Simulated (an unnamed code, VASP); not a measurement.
# Cross-check of VS between VASP and the unnamed code, part 2 of 2

Wanted: the spread between two codes on one cell, functional and k mesh.

VASP 6.6.1 and the unnamed code.

So far. Step 2 (VASP: single point, PBEsol): The run ends at a pressure of -12.58 GPa.

## Step 3: unnamed code: single point, PBEsol

Level of this step: the unnamed code beside VASP: Kohn-Sham DFT, plane waves, PBEsol (unnamed code).

The unnamed code runs on its default PAW (the set named soft_2) files.

The same cell, functional, mesh and smearing now go to the unnamed code, which takes its cutoff from its data sets.

input.yaml reads:

```yaml
crystal:
  lattice:
    - [3.36, 0.0, 0.0]
    - [-1.68, 2.9098453567, 0.0]
    - [0.0, 0.0, 5.813]
  atoms:
    - { symbol: V, position: [0.0, 0.0, 0.5], spin: 2.0 }
    - { symbol: V, position: [0.0, 0.0, 0.0], spin: 2.0 }
    - { symbol: S, position: [0.6666666667, 0.3333333333, 0.75] }
    - { symbol: S, position: [0.3333333333, 0.6666666667, 0.25] }
hamiltonian:
  xc: pbesol
  pseudopotentials: { kind: paw }
magnetization:
  spin_polarized: true
kpoints:
  mp_grid: { grid: [9, 9, 4] }
scf:
  occupations: { method: gaussian, width: 0.05 }
  n_extra_bands: 9
output:
  forces: true
  stress: true
  eigenvalues: true
  write_density: true
  write_potential: true
  elf: true
  volumetric_format: npy
```

On the command line:

```
$ dft run input.yaml --threads 2 --pin off --max-ram 4608MiB --backend cpu --events-out ev --progress --plain --runs-dir out
```

Numbers of over 12 decimals in the logs are rounded to 6 here.

Output:

```text
scf.n_extra_bands = 9 over 19 filled bands (N_el = 38.0): the run solves 28 bands
Engine: dft, aarch64-unknown-linux-gnu
Pseudopotentials: kind: paw
Pseudopotential: V, paw, valence charge 13, recommended cutoff 420 eV (normal), V.paw
Pseudopotential: S, paw, valence charge 6, recommended cutoff 420 eV (normal), S.paw
Functional definition: PBEsol
  exchange = pbesol_x
  correlation = pbesol_c
Crystal: 4 atoms, lattice volume = 56.834 Å³
Basis set: ecut = 420 eV, 1135 PW (Γ), exchange–correlation on 48×48×80 points (8 copies of the dense FFT grid, shifted against one another)
Bands: 28, of which v1, the nominal top of the filled ones, is band 19 counted from 1 (18 counted from 0)
Symmetry: 24 space group operations
Space group: P63/mmc (ITA 194), of the structure as read, at distance tolerance 3.8e-5 Å
Magnetic group: BNS 194.263 (UNI 1493), of the structure as read, at distance tolerance 3.8e-5 Å
k-points: 36 of 324
Non-local potential: V, projectors of the file, l = 0: 3, l = 1: 2, l = 2: 3, l = 3: 1
Non-local potential: S, projectors of the file, l = 0: 2, l = 1: 2, l = 2: 2
PAW form: soft (Blöchl's): semilocal exchange-correlation on the pseudo side does not see the compensation charge
PAW frozen core: V, regenerated for the run's functional, and the local potential with it (the file was generated under x = pbe(κ = 0.804, μ = 0.219515), c = pbe(β = 0.066725))
PAW frozen core: S, regenerated for the run's functional, and the local potential with it (the file was generated under x = pbe(κ = 0.804, μ = 0.219515), c = pbe(β = 0.066725))
PAW one-centre angular grid: V, 590 points (default); XC on 64 Gauss nodes
PAW one-centre angular grid: S, 110 points (default); XC on 64 Gauss nodes
Initial density: superposition of atomic densities (chi_scale 0.1, normalization cell, long waves kept (reshape's long-wave potential 0.00 eV rms))
Starting moments: Σ|m| = 4 μB on 2 of 4 sites
Initial wavefunctions: pseudopotential atomic-orbital guess
Functional: x = pbesol(κ = 0.804, μ = 0.123457), c = pbesol(β = 0.046)
iter 1 solved again at ethr=1.98e-3 eV; its pass at ethr=3.10e-3 eV (dr2=7.51e-1 eV) is discarded
SCF iter   1: F=—  HF=-7543.066222 eV  |F-HF|=—  |Δ(HF+E_count)|=         —  Δρ=7.58e-2 (↑6.19e-2 ↓7.58e-2)  dr2=7.53e-1  dr2_m=2.31e0  M=1.241 μB ∫|m|=1.368 μB  β_m=0.30  ethr=1.98e-3  ⟨swp⟩=1.0  Hψ=10524  notcnv=0
Mixer restart at iter 1: flushing history
preconditioner: auto → Kerker (q_TF=auto, 2.551 Å⁻¹)  [metal: Δε(μ)=0.018 eV  Ē_g=8.414 eV  σ=0.050 eV  W_gap=0.20  n_scr=22 (ndim 8)  ℏωp=23.1 eV  f_vac=0.000  D(μ)=3.41/eV (n_scr^D=36)]
spin=Collinear: Kerker preconditioning applied to the charge; magnetization (m = ρ↑ − ρ↓) channel mixes plain (no charge-response kernel on spin).
SCF iter   2: F=—  HF=-7543.505268 eV  |F-HF|=—  |Δ(HF+E_count)|=   4.39e-1  Δρ=5.68e-2 (↑4.44e-2 ↓5.68e-2)  dr2=5.74e-1  dr2_m=1.24e0  M=1.187 μB ∫|m|=1.291 μB  β_m=0.65  ethr=1.98e-3  ⟨swp⟩=2.0  Hψ=2564  notcnv=0
SCF iter   3: F=—  HF=-7544.042412 eV  |F-HF|=—  |Δ(HF+E_count)|=   5.37e-1  Δρ=8.88e-3 (↑8.88e-3 ↓6.58e-3)  dr2=3.40e-2  dr2_m=2.23e-2  M=0.765 μB ∫|m|=0.811 μB  β_m=0.72  ethr=1.51e-3  ⟨swp⟩=2.5  Hψ=3743  notcnv=0  defer=71
SCF iter   4: F=—  HF=-7544.034642 eV  |F-HF|=—  |Δ(HF+E_count)|=   7.77e-3  Δρ=5.54e-3 (↑5.54e-3 ↓3.28e-3)  dr2=6.88e-3  dr2_m=8.70e-3  M=0.567 μB ∫|m|=0.602 μB  β_m=0.86  ethr=8.95e-5  ⟨swp⟩=2.5  Hψ=4190  notcnv=0  defer=144
SCF iter   5: F=—  HF=-7544.055296 eV  |F-HF|=—  |Δ(HF+E_count)|=   2.07e-2  Δρ=6.95e-3 (↑6.95e-3 ↓3.98e-3)  dr2=7.21e-3  dr2_m=1.51e-2  M=0.340 μB ∫|m|=0.370 μB  β_m=0.93  ethr=1.81e-5  ⟨swp⟩=2.2  Hψ=2784  notcnv=0  defer=145
SCF iter   6: F=—  HF=-7544.057072 eV  |F-HF|=—  |Δ(HF+E_count)|=   1.78e-3  Δρ=2.77e-3 (↑2.23e-3 ↓2.77e-3)  dr2=2.89e-4  dr2_m=3.17e-3  M=0.140 μB ∫|m|=0.155 μB  β_m=0.96  ethr=1.81e-5  ⟨swp⟩=2.5  Hψ=3807  notcnv=0  defer=145
SCF iter   7: F=—  HF=-7544.056702 eV  |F-HF|=—  |Δ(HF+E_count)|=   3.71e-4  Δρ=1.64e-3 (↑1.64e-3 ↓6.21e-4)  dr2=1.12e-3  dr2_m=6.00e-4  M=0.064 μB ∫|m|=0.070 μB  β_m=0.98  ethr=7.61e-7  ⟨swp⟩=2.1  Hψ=3686  notcnv=0  defer=145
SCF iter   8: F=—  HF=-7544.056851 eV  |F-HF|=—  |Δ(HF+E_count)|=   1.49e-4  Δρ=5.59e-4 (↑5.59e-4 ↓2.19e-4)  dr2=8.37e-5  dr2_m=7.33e-5  M=0.024 μB ∫|m|=0.025 μB  β_m=0.99  ethr=7.61e-7  ⟨swp⟩=2.0  Hψ=3223  notcnv=0  defer=145
SCF iter   9: F=—  HF=-7544.056860 eV  |F-HF|=—  |Δ(HF+E_count)|=   8.87e-6  Δρ=1.09e-4 (↑1.09e-4 ↓4.50e-5)  dr2=4.00e-6  dr2_m=9.11e-7  M=0.001 μB ∫|m|=0.001 μB  β_m=1.00  ethr=2.20e-7  ⟨swp⟩=1.8  Hψ=2645  notcnv=0  defer=145
SCF iter  10: F=—  HF=-7544.056864 eV  |F-HF|=—  |Δ(HF+E_count)|=   4.26e-6  Δρ=6.46e-5 (↑6.46e-5 ↓4.26e-5)  dr2=5.72e-7  dr2_m=1.42e-6  M=0.003 μB ∫|m|=0.003 μB  β_m=0.99  ethr=1.05e-8  ⟨swp⟩=2.1  Hψ=3392  notcnv=0  defer=145
SCF iter  11: F=—  HF=-7544.056864 eV  |F-HF|=—  |Δ(HF+E_count)|=   8.22e-8  Δρ=8.21e-6 (↑8.21e-6 ↓4.42e-6)  dr2=3.21e-8  dr2_m=1.55e-8  M=0.000 μB ∫|m|=0.000 μB  β_m=0.99  ethr=1.51e-9  ⟨swp⟩=2.4  Hψ=3061  notcnv=0  defer=145
SCF iter  12: F=—  HF=-7544.056864 eV  |F-HF|=—  |Δ(HF+E_count)|=   8.27e-9  Δρ=1.53e-6 (↑1.34e-6 ↓1.53e-6)  dr2=9.73e-10  dr2_m=5.47e-10  M=0.000 μB ∫|m|=0.000 μB  β_m=1.00  ethr=8.44e-11  ⟨swp⟩=2.6  Hψ=3381  notcnv=0  defer=145
SCF iter  13: F=—  HF=-7544.056864 eV  |F-HF|=—  |Δ(HF+E_count)|=   1.04e-9  Δρ=3.01e-7 (↑1.90e-7 ↓3.01e-7)  dr2=1.29e-10  dr2_m=2.88e-12  M=0.000 μB ∫|m|=0.000 μB  β_m=1.00  ethr=2.56e-12  ⟨swp⟩=2.2  Hψ=3387  notcnv=0  defer=145
SCF iter  14: F=-7544.056864 eV  HF=-7544.056864 eV  |F-HF|=2.64e-11  |Δ(HF+E_count)|=  1.00e-11  Δρ=1.23e-7 (↑1.23e-7 ↓1.18e-7)  dr2=3.10e-11  dr2_m=3.99e-14  M=0.000 μB ∫|m|=0.000 μB  ethr=1.00e-12  ⟨swp⟩=8.3  Hψ=9998  notcnv=0
SCF 1 converged in 14 iterations: F = -7544.056864 eV  dr2 = 3.10e-11
  greatest PAW one-centre occupation: 0.999 electrons in one spin orbital (limit 2), on the V atom at site 1 (counted from 0), in its partial waves of l = 0
WARN: the starting moments were not kept: the SCF closed with an absolute magnetisation of 1.3e-6 μB, where they sum to 4 μB in size (2 sites). That is at most 0.1 of that sum. Measured as dr2_m measures the in/out step, that magnetisation stands 5.9e-13 eV from none, at or under the dr2_threshold of 1.0e-7 eV: it is no larger than a step whose dr2_m would equal this threshold. The system may hold no moment; this SCF [...]
SCF converged after 14 iterations
Magnetization: 0.0000 μB (19.0000 up, 19.0000 down)
Absolute magnetization: 0.0000 μB (∫|ρ↑−ρ↓|, with the PAW one-centre terms)
Spin contamination: 0.0000 ħ² per cell (⟨S²⟩ above its minimum at these occupations)
Per-site moments (μB) at R_I (Å): [(5.335669745764038e-7, 0.999846), (5.335669745779759e-7, 0.999846), (1.1240963930430641e-8, 0.999846), (1.1240963959990612e-8, 0.999846)]
Free energy (F): -7544.056864 eV
Harris-Foulkes:  -7544.056864 eV  (|F-HF|=2.64e-11)
Internal energy: -7544.050991 eV  (E = F + TS)
E sigma→0 (E₀):  -7544.053928 eV
Entropy (-TS):   -0.005873 eV (-1.468 meV/atom)
Fermi energy:    14.062883 eV
--- Per-component energies (eV) ---
  E_band       = -311.993528
  E_kinetic    = 891.039393
  E_local      = -2409.212449  (includes V_loc(G=0)·N_el)
  E_nonlocal   = -29.334066
  E_hartree    = 1075.119394
  E_xc         = -452.739006
  E_vxc        = -506.682603  (∫ρ·V_xc dr)
  E_paw        = -3343.330526  (= ΣΔE_a)
  E_vpaw       = -408.043428  (= ΣTr[D̂ρ^β])
  E_aug_tail   = 0.000528  (compensation charges beyond the density's cutoff)
  E_ewald      = -3276.017516
  E_core_change = 0.423257  (= ΣΔE_core)
  E_smearing   = -0.005873  (= −TS)
  E_closure    = 0.000000  (closes the sum)
  Σ components = -7544.056864   (vs F -7544.056864, Δ=0.00e0)
--- Forces (eV/Å), atoms counted from 1 ---
  atom   1  V      0.00000000    -0.00000000    -0.00000000
  atom   2  V      0.00000000     0.00000000     0.00000000
  atom   3  S     -0.00000000    -0.00000000    -0.00000000
  atom   4  S      0.00000000     0.00000000     0.00000000
  max |Σ_I F_I| component: 4.63e-18 eV/Å
--- Stress (GPa, compression-positive) ---
      -17.046604       0.000000      -0.000000
        0.000000     -17.046604       0.000000
       -0.000000       0.000000      -2.845532
  P = ⅓ Tr σ = -12.3129 GPa (-123.129 kbar)
--- Band table (eV; the first three rows and the last of 72) ---
  k-point 0 ↑: bands = [... 15 lower, 12.0628, 12.0628, 13.0052, 13.0052, 13.0276, 13.0276, 14.7433, 14.7433, ... 5 higher]
  k-point 1 ↑: bands = [... 15 lower, 11.1366, 12.6254, 13.1768, 13.1768, 13.8525, 13.8525, 14.7669, 14.7669, ... 5 higher]
  k-point 2 ↑: bands = [... 15 lower, 10.1415, 13.6207, 13.6207, 13.6207, 13.6207, 13.7571, 13.7571, 15.9560, ... 5 higher]
  k-point 35 ↓: bands = [... 15 lower, 8.9472, 13.3329, 13.3329, 14.3227, 14.3227, 15.0559, 15.0559, 15.0908, ... 5 higher]
```

Elapsed: 12 s, on 2 threads of Arm Neoverse N1, shared host; peak memory 0.4 GiB; 23 s of CPU time.

The column dr2 measures how far the density is from self-consistency, as an energy; F and HF (Harris–Foulkes) agree once it is small.

The run ends at a pressure of -12.31 GPa.

## Step 4: Comparison

Known differences besides the potentials themselves: the cutoff is 420 eV in the unnamed code and 400 eV in VASP; the unnamed code makes its cores anew for this functional, VASP keeps those of its PBE data sets. Total energies have different zeros and are not compared.

Compared:

| quantity | unnamed code | VASP | difference |
| --- | --- | --- | --- |
| pressure (GPa) | -12.31 | -12.58 | +0.26 |

## Step 5: Further runs

Further runs change the set-up of one program: the unnamed code's method, potentials or start, or VASP's data sets, cutoff or form of LDA. The table gives the unnamed code less VASP for each quantity, since a change that brings one quantity closer may part another.

| run | pressure (GPa) |
| --- | --- |
| as above | 0.26 |
| unnamed code's all-electron LAPW method | 0.27 |

The further unnamed-code run took 76 s on 2 threads of Arm Neoverse N1, shared host.

## Step 6: Summary of results

```
difference in pressure (single point, PBEsol) : 0.26 GPa
```

**Reading.** The difference in pressure is 0.26 GPa (single point, PBEsol), within the 1 GPa picked in this series as the mark of a large difference. For single point, PBEsol, no further run moves any of the tabulated differences by more than a quarter of its size. Such differences can come from data sets, numerical settings and the points named under the comparisons, not from the functional's error against experiment.

[Lines on the potential files, build, host, timing and source positions are cut from VASP's logs without a mark.]

[Logs are printed without paths, hosts, clocks, repeated set-up lines and the standing remarks that a program may print on its own settings, such as how far it seeks lower states.]

[Hosts, paths, dates, database ids (printed as entryN), source tags and the programs' standing remarks are cut or masked in the printed files.]
